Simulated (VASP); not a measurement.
# Li3Au in VASP: further runs, part 2 of 2

VASP 6.6.1. Earlier steps stand in the parts before.

### 3 Single point, PBEsol

The input, INCAR:

```
PREC = Accurate
ENCUT = 520
EDIFF = 1E-6
ISMEAR = 0
SIGMA = 0.1
LREAL = False
LASPH = True
NELM = 100
ALGO = Normal
ISIF = 2
LWAVE = False
LCHARG = False
LDIPOL = True
IDIPOL = 3
DIPOL = 0.5 0.5 0.500
GGA = PS
NBANDS = 42
```

The input, KPOINTS:

```
Automatic mesh
0
Gamma
  1 1 1
```

The input, POSCAR:

```
Li3Au
1.0
    4.3970540107      0.0000000000      0.0000000000
   -2.1985270053      3.8079604750      0.0000000000
    0.0000000000      0.0000000000     24.8729938061
Li Au
9 3
Direct
    0.3333333333      0.6666666667      0.3015318565
    0.0000000000      0.0000000000      0.3376169735
    0.3333333333      0.6666666667      0.4097872075
    0.0000000000      0.0000000000      0.4458723245
    0.6666666667      0.3333333333      0.4819574415
    0.0000000000      0.0000000000      0.5541276755
    0.6666666667      0.3333333333      0.5902127925
    0.3333333333      0.6666666667      0.6262979095
    0.6666666667      0.3333333333      0.6984681435
    0.6666666667      0.3333333333      0.3737020905
    0.3333333333      0.6666666667      0.5180425585
    0.0000000000      0.0000000000      0.6623830265
```

Potentials or basis: VASP PAW PBE potentials, release 64 (Li_sv, Au).

Launch:

```bash
$ cat potpaw_PBE.64/Li_sv/POTCAR potpaw_PBE.64/Au/POTCAR > POTCAR
$ mpirun -np 1 vasp_gam > vasp.out
```

OUTCAR:

```text
PREC = Accurate
   ENCUT = 520
   EDIFF = 1E-6
   ISMEAR = 0
   LREAL = False
   LASPH = True
   NELM = 100
   ISIF = 2
   GGA = PS

 ion  position               nearest neighbor table
   1  0.333  0.667  0.302-
   2  0.000  0.000  0.338-  10 2.69  10 2.69  10 2.69
   3  0.333  0.667  0.410-  10 2.69  10 2.69  11 2.69  10 2.69
   4  0.000  0.000  0.446-
   5  0.667  0.333  0.482-  11 2.69  11 2.69  10 2.69  11 2.69
   6  0.000  0.000  0.554-  11 2.69  11 2.69  11 2.69  12 2.69
   7  0.667  0.333  0.590-
   8  0.333  0.667  0.626-  12 2.69  12 2.69  12 2.69  11 2.69
   9  0.667  0.333  0.698-  12 2.69  12 2.69  12 2.69
  10  0.667  0.333  0.374-   3 2.69   2 2.69   3 2.69   2 2.69   2 2.69   5 2.69   3 2.69
  11  0.333  0.667  0.518-   5 2.69   6 2.69   5 2.69   6 2.69   6 2.69   3 2.69   8 2.69   5 2.69

  12  0.000  0.000  0.662-   8 2.69   9 2.69   8 2.69   9 2.69   9 2.69   8 2.69   6 2.69

  LATTYP: Found a hexagonal cell.
 ALAT       =     4.3970540107
 C/A-ratio  =     5.6567405689

  Lattice vectors:

 A1 = (   4.3970540107,   0.0000000000,   0.0000000000)
 A2 = (  -2.1985270053,   3.8079604750,   0.0000000000)
 A3 = (   0.0000000000,   0.0000000000,  24.8729938061)

Analysis of symmetry for initial positions (statically):
=====================================================================
 Subroutine PRICEL returns:
 Original cell was already a primitive cell.

 Routine SETGRP: Setting up the symmetry group for a
 hexagonal supercell.

 Subroutine GETGRP returns: Found  6 space group operations
 (whereof  6 operations were pure point group operations)
 out of a pool of 24 trial point group operations.

The static configuration has the point symmetry C_3v.

Analysis of symmetry for dynamics (positions and initial velocities):
=====================================================================
[... 142 lines left out ...]
 NGX is ok and might be reduce to    36
   NGX = 17   NGY = 17   NGZ = 93

 dipolmoment           0.000000      0.000000     -0.269976 electrons x Angstroem

 number of electron      60.0000032 magnetization

 dipolmoment           0.000000      0.000000      0.071448 electrons x Angstroem

 Free energy of the ion-electron system (eV)
  ---------------------------------------------------
  ext. energy  EPLUGINS =         0.00000000
  ---------------------------------------------------
  free energy    TOTEN  =       -33.02212076 eV

  energy without entropy =      -32.94965760  energy(sigma->0) =      -32.98588918

 E-fermi :   0.2038     XC(G=0):  -4.9298

 val. band max:        0.1300045020   @ k =   0.0000   0.0000   0.0000
 cond. band min:       0.3059484764   @ k =   0.0000   0.0000   0.0000
 fundamental gap:      0.1759439744
 Fermi energy:         0.2037668561

 k-point     1 :       0.0000    0.0000    0.0000
  band No.  band energies     occupation
      1     -48.6502      2.00000
      2     -48.4010      2.00000
      3     -48.3592      2.00000
      4     -48.2167      2.00000
      5     -48.0347      2.00000
      6     -47.9576      2.00000
[... 34 lines left out ...]
     41       3.2977      0.00000
     42       3.3708      0.00000

------------------------ aborting loop because EDIFF is reached ----------------------------------------

 vacuum level on the upper side and lower side of the slab       (xc-potential included)         0.250        -0.537

  FORCE on cell =-STRESS in cart. coord.  units (eV):
  Direction    XX          YY          ZZ          XY          YZ          ZX
  --------------------------------------------------------------------------------------
  -------------------------------------------------------------------------------------
  Total      -20.0443349    -20.0443349     25.1187691     -0.0000000      0.0000000     -0.0000000
  in kB      -77.1116398    -77.1116398     96.6332625     -0.0000000      0.0000000     -0.0000000
  external PRESSURE =     -19.1966723 kB  Pullay stress =       0.0000000 kB

 VOLUME and BASIS-vectors are now :
 -----------------------------------------------------------------------------
  energy-cutoff  :      520.00
  volume of cell :      416.47
      direct lattice vectors                 reciprocal lattice vectors
     4.397054011  0.000000000  0.000000000     0.227424998  0.131303884  0.000000000
    -2.198527005  3.807960475  0.000000000     0.000000000  0.262607768  0.000000000
     0.000000000  0.000000000 24.872993806     0.000000000  0.000000000  0.040204248

 POSITION                                       TOTAL-FORCE (eV/Angst)
 -----------------------------------------------------------------------------------
     -0.00000      2.53864      7.50000        -0.000000      0.000000     -1.870366
      0.00000      0.00000      8.39754        -0.000000     -0.000000     -0.489757
     -0.00000      2.53864     10.19263        -0.000000      0.000000      0.145629
      0.00000      0.00000     11.09018         0.000000      0.000000     -0.220339
      2.19853      1.26932     11.98772         0.000000      0.000000      0.200524
      0.00000      0.00000     13.78281         0.000000      0.000000      0.321189
      2.19853      1.26932     14.68036         0.000000      0.000000      0.195595
     -0.00000      2.53864     15.57790         0.000000     -0.000000      0.931493
      2.19853      1.26932     17.37299         0.000000     -0.000000      1.244176
      2.19853      1.26932      9.29509        -0.000000      0.000000     -0.690013
     -0.00000      2.53864     12.88527        -0.000000      0.000000     -0.335756
      0.00000      0.00000     16.47545        -0.000000      0.000000      0.567627
 -----------------------------------------------------------------------------------
    total drift:                                0.000000     -0.000000      0.000387

  FREE ENERGIE OF THE ION-ELECTRON SYSTEM (eV)
  ---------------------------------------------------
  free  energy   TOTEN  =       -33.0221207643 eV

  energy  without entropy=      -32.9496575987  energy(sigma->0) =      -32.98588918

 vacuum level on the upper side and lower side of the slab         5.315         4.502
```

It took 2 min on 1 thread of Intel Xeon 8259CL, shared host; peak memory 0.53 GiB.

Results:

- Free energy: -33.0221 eV
- Largest force: 1.870 eV/Å

Forces in eV/Å, atoms in the order of the input:
```
Li   0.000  0.000 -1.870
Li   0.000  0.000 -0.490
Li   0.000  0.000  0.146
Li   0.000  0.000 -0.220
Li   0.000  0.000  0.201
Li   0.000  0.000  0.321
Li   0.000  0.000  0.196
Li   0.000  0.000  0.931
Li   0.000  0.000  1.244
Au   0.000  0.000 -0.690
Au   0.000  0.000 -0.336
Au   0.000  0.000  0.568
```

Levels at points of the mesh, in eV from the Fermi level:
```csv
k point,band 26,band 27,band 28,band 29,band 30,band 31,band 32,band 33,band 34,band 35
"(0.00, 0.00, 0.00)",-5.73,-5.64,-3.78,-1.91,-0.07,0.10,0.10,0.66,0.66,1.20
```

Caveat: the k points lie up to 1.65 Å⁻¹ apart, too coarse for converged energies, forces and pressures; the cutoff is under 1.25 times the usual one of these potentials, so pressure, stress and relaxed cells hold a basis-set (Pulay) error; the PAW data sets were made with another functional, which shifts forces and pressure a little; spin-orbit coupling is left out, which moves the levels of the heavy elements.
